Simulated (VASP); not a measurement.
# PbCN2 (Pnma) in VASP: single point with PBE

Aim: the single point of PbCN2 with PBE.

Everything below comes from runs of VASP 6.6.1. Logs are shortened: lines on timing, memory, paths and dates and some standing lists are left out, and cuts for length are marked.

### 1 The structure

The structure is orthorhombic, space group Pnma (No. 62). The conventional cell has a = 5.544 Å, b = 3.861 Å, c = 12.014 Å, α = 90.00°, β = 90.00°, γ = 90.00°. Around Pb (site symmetry m) lie 5 N at 2.36 to 2.66 Å. Around C (site symmetry m) lie 2 N at 1.22 to 1.24 Å. N (site symmetry m) is surrounded by 1 C at 1.24 Å. N (site symmetry m) has 1 C at 1.22 Å as nearest neighbours.

The cell comes from a database or a generator and needn't be the stable form of this composition.

### 2 Single point, PBE

INCAR

```
PREC = Accurate
ENCUT = 520
EDIFF = 1E-6
ISMEAR = 0
SIGMA = 0.1
LREAL = Auto
LASPH = True
NELM = 100
ALGO = Fast
ISIF = 2
LWAVE = False
LCHARG = False
GGA = PE
NBANDS = 70
```

KPOINTS

```
Automatic mesh
0
Gamma
  4 4 2
```

POSCAR

```
PbCN2
1.0
    5.5437370000      0.0000000000      0.0000000000
    0.0000000000      3.8614160000      0.0000000000
    0.0000000000      0.0000000000     12.0141130000
Pb C N
4 4 8
Direct
    0.8865400000      0.2500000000      0.1341870000
    0.1134600000      0.7500000000      0.8658130000
    0.3865400000      0.2500000000      0.3658130000
    0.6134600000      0.7500000000      0.6341870000
    0.6186320000      0.2500000000      0.9005450000
    0.3813680000      0.7500000000      0.0994550000
    0.1186320000      0.2500000000      0.5994550000
    0.8813680000      0.7500000000      0.4005450000
    0.6737670000      0.7500000000      0.4398730000
    0.3262330000      0.2500000000      0.5601270000
    0.1737670000      0.7500000000      0.0601270000
    0.8262330000      0.2500000000      0.9398730000
    0.0802180000      0.7500000000      0.3573430000
    0.9197820000      0.2500000000      0.6426570000
    0.5802180000      0.7500000000      0.1426570000
    0.4197820000      0.2500000000      0.8573430000
```

Potentials or basis: VASP PAW PBE potentials, release 64 (Pb_d, C, N).

Run with:

```sh
> cat potpaw_PBE.64/Pb_d/POTCAR potpaw_PBE.64/C/POTCAR potpaw_PBE.64/N/POTCAR > POTCAR
> mpirun -np 1 vasp_std > vasp.out
```

OUTCAR:

```text
PREC = Accurate
   ENCUT = 520
   EDIFF = 1E-6
   ISMEAR = 0
   LREAL = Auto
   LASPH = True
   NELM = 100
   ISIF = 2
   GGA = PE

 ion  position               nearest neighbor table
   1  0.887  0.250  0.134-  12 2.36  15 2.57  15 2.57  11 2.66  11 2.66   3 3.93   3 3.93   2 3.96
                             2 3.96
   2  0.113  0.750  0.866-  11 2.36  16 2.57  16 2.57  12 2.66  12 2.66   4 3.93   4 3.93   1 3.96
                             1 3.96
   3  0.387  0.250  0.366-  10 2.36  13 2.57  13 2.57   9 2.66   9 2.66   1 3.93   1 3.93   4 3.96
                             4 3.96
   4  0.613  0.750  0.634-   9 2.36  14 2.57  14 2.57  10 2.66  10 2.66   2 3.93   2 3.93   3 3.96
                             3 3.96
   5  0.619  0.250  0.901-  16 1.22  12 1.24
   6  0.381  0.750  0.099-  15 1.22  11 1.24
   7  0.119  0.250  0.599-  14 1.22  10 1.24
   8  0.881  0.750  0.401-  13 1.22   9 1.24
   9  0.674  0.750  0.440-   8 1.24   4 2.36   3 2.66   3 2.66
  10  0.326  0.250  0.560-   7 1.24   3 2.36   4 2.66   4 2.66
  11  0.174  0.750  0.060-   6 1.24   2 2.36   1 2.66   1 2.66
  12  0.826  0.250  0.940-   5 1.24   1 2.36   2 2.66   2 2.66
  13  0.080  0.750  0.357-   8 1.22   3 2.57   3 2.57
  14  0.920  0.250  0.643-   7 1.22   4 2.57   4 2.57
  15  0.580  0.750  0.143-   6 1.22   1 2.57   1 2.57
  16  0.420  0.250  0.857-   5 1.22   2 2.57   2 2.57

  LATTYP: Found a simple orthorhombic cell.
 ALAT       =     3.8614160000
 B/A-ratio  =     1.4356746333
 C/A-ratio  =     3.1113231519

  Lattice vectors:

 A1 = (   0.0000000000,  -3.8614160000,   0.0000000000)
 A2 = (   5.5437370000,   0.0000000000,   0.0000000000)
 A3 = (   0.0000000000,   0.0000000000,  12.0141130000)

Analysis of symmetry for initial positions (statically):
=====================================================================
 Subroutine PRICEL returns:
 Original cell was already a primitive cell.

 Routine SETGRP: Setting up the symmetry group for a
 simple orthorhombic supercell.

 Subroutine GETGRP returns: Found  8 space group operations
 (whereof  2 operations were pure point group operations)
 out of a pool of  8 trial point group operations.

The static configuration has the point symmetry S_2 .
 The point group associated with its full space group is D_2h.

Analysis of symmetry for dynamics (positions and initial velocities):
=====================================================================
 Subroutine PRICEL returns:
 Original cell was already a primitive cell.

 Routine SETGRP: Setting up the symmetry group for a
 simple orthorhombic supercell.

 Subroutine GETGRP returns: Found  8 space group operations
 (whereof  2 operations were pure point group operations)
 out of a pool of  8 trial point group operations.

The dynamic configuration has the point symmetry S_2 .
 The point group associated with its full space group is D_2h.

 Subroutine INISYM returns: Found  8 space group operations
 (whereof  2 operations are pure point group operations),
 and found     1 'primitive' translations

----------------------------------------------------------------------------------------

                                     Primitive cell

  volume of cell :     257.1822

  direct lattice vectors                    reciprocal lattice vectors
     5.543737000  0.000000000  0.000000000     0.180383738  0.000000000  0.000000000
     0.000000000  3.861416000  0.000000000     0.000000000  0.258972356  0.000000000
     0.000000000  0.000000000 12.014113000     0.000000000  0.000000000  0.083235442

  length of vectors
     5.543737000  3.861416000 12.014113000     0.180383738  0.258972356  0.083235442

  position of ions in fractional coordinates (direct lattice)
     0.886540000  0.250000000  0.134187000
     0.113460000  0.750000000  0.865813000
     0.386540000  0.250000000  0.365813000
     0.613460000  0.750000000  0.634187000
     0.618632000  0.250000000  0.900545000
     0.381368000  0.750000000  0.099455000
[... 8 lines left out ...]
     0.580218000  0.750000000  0.142657000
     0.419782000  0.250000000  0.857343000

  ion indices of the primitive-cell ions
   primitive index   ion index
                 1           1
                 2           2
                 3           3
                 4           4
                 5           5
                 6           6
[... 8 lines left out ...]
                15          15
                16          16

----------------------------------------------------------------------------------------

 KPOINTS: Automatic mesh

Automatic generation of k-mesh.
 Grid dimensions read from file:
 generate k-points for:    4    4    2

 Generating k-lattice:

  Cartesian coordinates                     Fractional coordinates (reciprocal lattice)
     0.045095934  0.000000000  0.000000000     0.250000000  0.000000000  0.000000000
     0.000000000  0.064743089  0.000000000     0.000000000  0.250000000  0.000000000
     0.000000000  0.000000000  0.041617721     0.000000000  0.000000000  0.500000000

  Length of vectors
     0.045095934  0.064743089  0.041617721

  Shift w.r.t. Gamma in fractional coordinates (k-lattice)
     0.000000000  0.000000000  0.000000000

 Subroutine IBZKPT returns following result:
 ===========================================

 Found     18 irreducible k-points:

 Following reciprocal coordinates:
            Coordinates               Weight
  0.000000  0.000000  0.000000      1.000000
  0.250000  0.000000  0.000000      2.000000
  0.500000  0.000000  0.000000      1.000000
  0.000000  0.250000  0.000000      2.000000
  0.250000  0.250000  0.000000      4.000000
  0.500000  0.250000  0.000000      2.000000
[... 10 lines left out ...]
  0.250000  0.500000  0.500000      2.000000
  0.500000  0.500000  0.500000      1.000000
   k-points           NKPTS =     18   k-points in BZ     NKDIM =     18   number of bands    NBANDS=     70
   number of dos      NEDOS =    301   number of ions     NIONS =     16
   total plane-waves  NPLWV = 113400
   dimension x,y,z NGX =    42 NGY =   30 NGZ =   90
   dimension x,y,z NGXF=    84 NGYF=   60 NGZF=  180
   ions per type =               4   4   8
   NGX,Y,Z   is equivalent  to a cutoff of  12.59, 12.92, 12.45 a.u.
   NGXF,Y,Z  is equivalent  to a cutoff of  25.19, 25.83, 24.91 a.u.
 SYSTEM =  unknown system
   PREC   = accura    normal or accurate (medium, high low for compatibility)
   ISTART =      0    job   : 0-new  1-cont  2-samecut
   ICHARG =      2    charge: 1-file 2-atom 10-const
   ISPIN  =      1    spin polarized calculation?
   LNONCOLLINEAR =      F non collinear calculations
   LSORBIT =      F    spin-orbit coupling
   LASPH  =      T    aspherical Exc in radial PAW
   ENCUT  =  520.0 eV  38.22 Ry    6.18 a.u.  10.31  7.18 22.34*2*pi/ulx,y,z
   NELM   =    100;   NELMIN=  2; NELMDL= -5     # of ELM steps
   EDIFF  = 0.1E-05   stopping-criterion for ELM
   LREAL  =      T    real-space projection
   EDIFFG = 0.1E-04   stopping-criterion for IOM
   NSW    =      0    number of steps for IOM
   IBRION =     -1    ionic relax: 0-MD 1-quasi-New 2-CG
   NFREE  =      0    steps in history (QN), initial steepest desc. (CG)
   ISIF   =      2    stress and relaxation
   ISYM   =      2    0-nonsym 1-usesym 2-fastsym
   POTIM  = 0.5000    time-step for ionic-motion
   TEBEG  =    0.0;   TEEND  =   0.0 temperature during run
   PSTRESS=    0.0 pullay stress
   NELECT =     112.0000    total number of electrons
   NUPDOWN=      -1.0000    fix difference up-down
   EMIN   =  10.00;   EMAX   =-10.00  energy-range for DOS
   EFERMI =   0.00;   METHOD = LEGACY
   ISMEAR =     0;   SIGMA  =   0.10  broadening in eV -4-tet -1-fermi 0-gaus
   EFERMI_NEDOS =   21; number of points for ismear=-14 and -15
   IALGO  =     68    algorithm
   IMIX   =      4    mixing-type and parameters
     AMIX     =   0.40;   BMIX     =  1.00
     AMIX_MAG =   1.60;   BMIX_MAG =  1.00
  volume/ion in A,a.u.               =      16.07       108.47
  Fermi-wavevector in a.u.,A,eV,Ry     =   1.240892  2.344945 20.950416  1.539812
  Thomas-Fermi vector in A             =   2.375313
   LORBIT       =      0    0 simple, 1 ext, 2 COOP (PROOUT), +10 PAW based schemes
   GGA     = PE    functional components
   LHFCALC =     F    Hartree Fock is set to
   AEXX    =    0.0000 exact exchange contribution
   IVDW    =     0    specifies the selected vdW correction
   LEPSILON=     F    determine dielectric tensor
   LRPA    =     F    only Hartree local field effects (RPA)
 non-spin polarized calculation
 RMM-DIIS sequential band-by-band and
 Gauss-broadening in eV      SIGMA  =   0.10
  energy-cutoff  :      520.00
  volume of cell :      257.18
 maximum number of plane-waves:      6971
 NGX is ok and might be reduce to    42
   NGX = 21   NGY = 15   NGZ = 45

 number of electron     112.0000003 magnetization

 Free energy of the ion-electron system (eV)
  ---------------------------------------------------
  ext. energy  EPLUGINS =         0.00000000
  ---------------------------------------------------
  free energy    TOTEN  =      -115.91898330 eV

  energy without entropy =     -115.91898330  energy(sigma->0) =     -115.91898330

 E-fermi :   4.0391     XC(G=0):  -9.4933

 val. band max:        3.5725777592   @ k =   0.2500   0.0000   0.0000
 cond. band min:       5.3361669369   @ k =   0.5000   0.0000   0.5000
 fundamental gap:      1.7635891777
 Fermi energy:         4.0391048292

 k-point     1 :       0.0000    0.0000    0.0000
  band No.  band energies     occupation
      1     -14.6654      2.00000
      2     -14.6055      2.00000
      3     -14.4630      2.00000
      4     -14.4380      2.00000
      5     -12.8356      2.00000
      6     -12.7850      2.00000
[... 60 lines left out ...]
     67       8.2928      0.00000
     68       9.2242      0.00000
[... 1205 lines left out ...]
     67       8.5621      0.00000
     68       8.5625      0.00000
 [bands above 68 left out]

------------------------ aborting loop because EDIFF is reached ----------------------------------------

  FORCE on cell =-STRESS in cart. coord.  units (eV):
  Direction    XX          YY          ZZ          XY          YZ          ZX
  --------------------------------------------------------------------------------------
  -------------------------------------------------------------------------------------
  Total        6.7304173      2.7553777      3.9450054      0.0000000      0.0000000      0.0000000
  in kB       41.9287244     17.1652764     24.5763428      0.0000000      0.0000000      0.0000000
  external PRESSURE =      27.8901145 kB  Pullay stress =       0.0000000 kB

 VOLUME and BASIS-vectors are now :
 -----------------------------------------------------------------------------
  energy-cutoff  :      520.00
  volume of cell :      257.18
      direct lattice vectors                 reciprocal lattice vectors
     5.543737000  0.000000000  0.000000000     0.180383738  0.000000000  0.000000000
     0.000000000  3.861416000  0.000000000     0.000000000  0.258972356  0.000000000
     0.000000000  0.000000000 12.014113000     0.000000000  0.000000000  0.083235442

 POSITION                                       TOTAL-FORCE (eV/Angst)
 -----------------------------------------------------------------------------------
      4.91474      0.96535      1.61214         0.034416     -0.000000      0.076676
      0.62899      2.89606     10.40198        -0.034416      0.000000     -0.076676
      2.14288      0.96535      4.39492         0.034416     -0.000000     -0.076676
      3.40086      2.89606      7.61919        -0.034416      0.000000      0.076676
      3.42953      0.96535     10.81925         0.073310     -0.000000      0.044552
      2.11420      2.89606      1.19486        -0.073310     -0.000000     -0.044552
[... 8 lines left out ...]
      3.21658      2.89606      1.71390         0.419268     -0.000000      0.250528
      2.32716      0.96535     10.30022        -0.419268     -0.000000     -0.250528
 -----------------------------------------------------------------------------------
    total drift:                                0.000000     -0.000000      0.000000

  FREE ENERGIE OF THE ION-ELECTRON SYSTEM (eV)
  ---------------------------------------------------
  free  energy   TOTEN  =      -115.9189833043 eV

  energy  without entropy=     -115.9189833043  energy(sigma->0) =     -115.91898330
```

It took 3.8 min on 1 thread of Intel Xeon 6975P-C (Granite Rapids), shared host; peak memory 0.43 GiB.

Results:

- Free energy: -115.9190 eV
- Pressure: 2.8 GPa
- Largest force: 0.488 eV/Å
- Band gap on the k mesh: 1.76 eV, indirect (least direct gap 2.02 eV)

Forces on the atoms (eV/Å):
```
Pb   0.034  0.000  0.077
Pb  -0.034  0.000 -0.077
Pb   0.034  0.000 -0.077
Pb  -0.034  0.000  0.077
C    0.073  0.000  0.045
C   -0.073  0.000 -0.045
C    0.073  0.000 -0.045
C   -0.073  0.000  0.045
N   -0.340  0.000  0.061
N    0.340  0.000 -0.061
N   -0.340  0.000 -0.061
N    0.340  0.000  0.061
N    0.419  0.000 -0.251
N   -0.419  0.000  0.251
N    0.419  0.000  0.251
N   -0.419  0.000 -0.251
```

Caveat: the standard files for N, O and F lose accuracy on very short bonds; spin-orbit coupling is left out, which as a rule narrows the gap of such compounds by several tenths of an eV.
